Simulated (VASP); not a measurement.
**Li2Se (antifluorite): computed properties**

The numbers are results of PBEsol GGA, VASP's PBE PAW potentials (set 64) (plane waves; VASP 6.6.1), not measurements.

```
Quantity                                                                                                             Result
---------------------------------------------  ----------------------------------------------------------------------------
space group                                                                                                     Fm-3m (225)
cell                                           a = 5.9486 Å, b = 5.9486 Å, c = 5.9486 Å, α = 90.00°, β = 90.00°, γ = 90.00°
volume per atom                                                                                               17.54 Å³/atom
band gap (over mesh and band path)                                                                                  2.81 eV
smallest direct gap (over mesh and band path)                                                                       3.36 eV
band-edge character                                                                                        indirect, Γ to X
density                                                                                                          2.93 g/cm³
mean ε∞ (DFPT)                                                                                                         4.43
mean ε∞ (independent particles)                                                                                        4.90
```

Li2Se has the cubic space group Fm-3m (No. 225), the anti-fluorite structure, Pearson symbol cF12. Conventional cell: a = b = c = 5.9486 Å, α = β = γ = 90.00°. Li on 8c has 4 Se at 2.576 Å (tetrahedral). Se on 4a is coordinated by 8 Li at 2.576 Å (cubic). (Neighbours: up to the widest gap in distance over summed covalent radii, below 1.35, at either atom; cation-cation and far metal-metal contacts left out.)
(The calculation used a cell of 3 atoms; values per cell refer to that cell.)

Measured: a 6.002 Å (computed value off by -0.9 %), as given by Syrotyuk et al., Condensed Matter Physics (2015), arXiv:1510.06546. The calculation is for a static lattice, while the measured a holds thermal and zero-point effects, which are part of the difference.

The compound is Li2Se in the antifluorite structure. It was relaxed first. Symmetry was kept, so distortions that lower it aren't found.
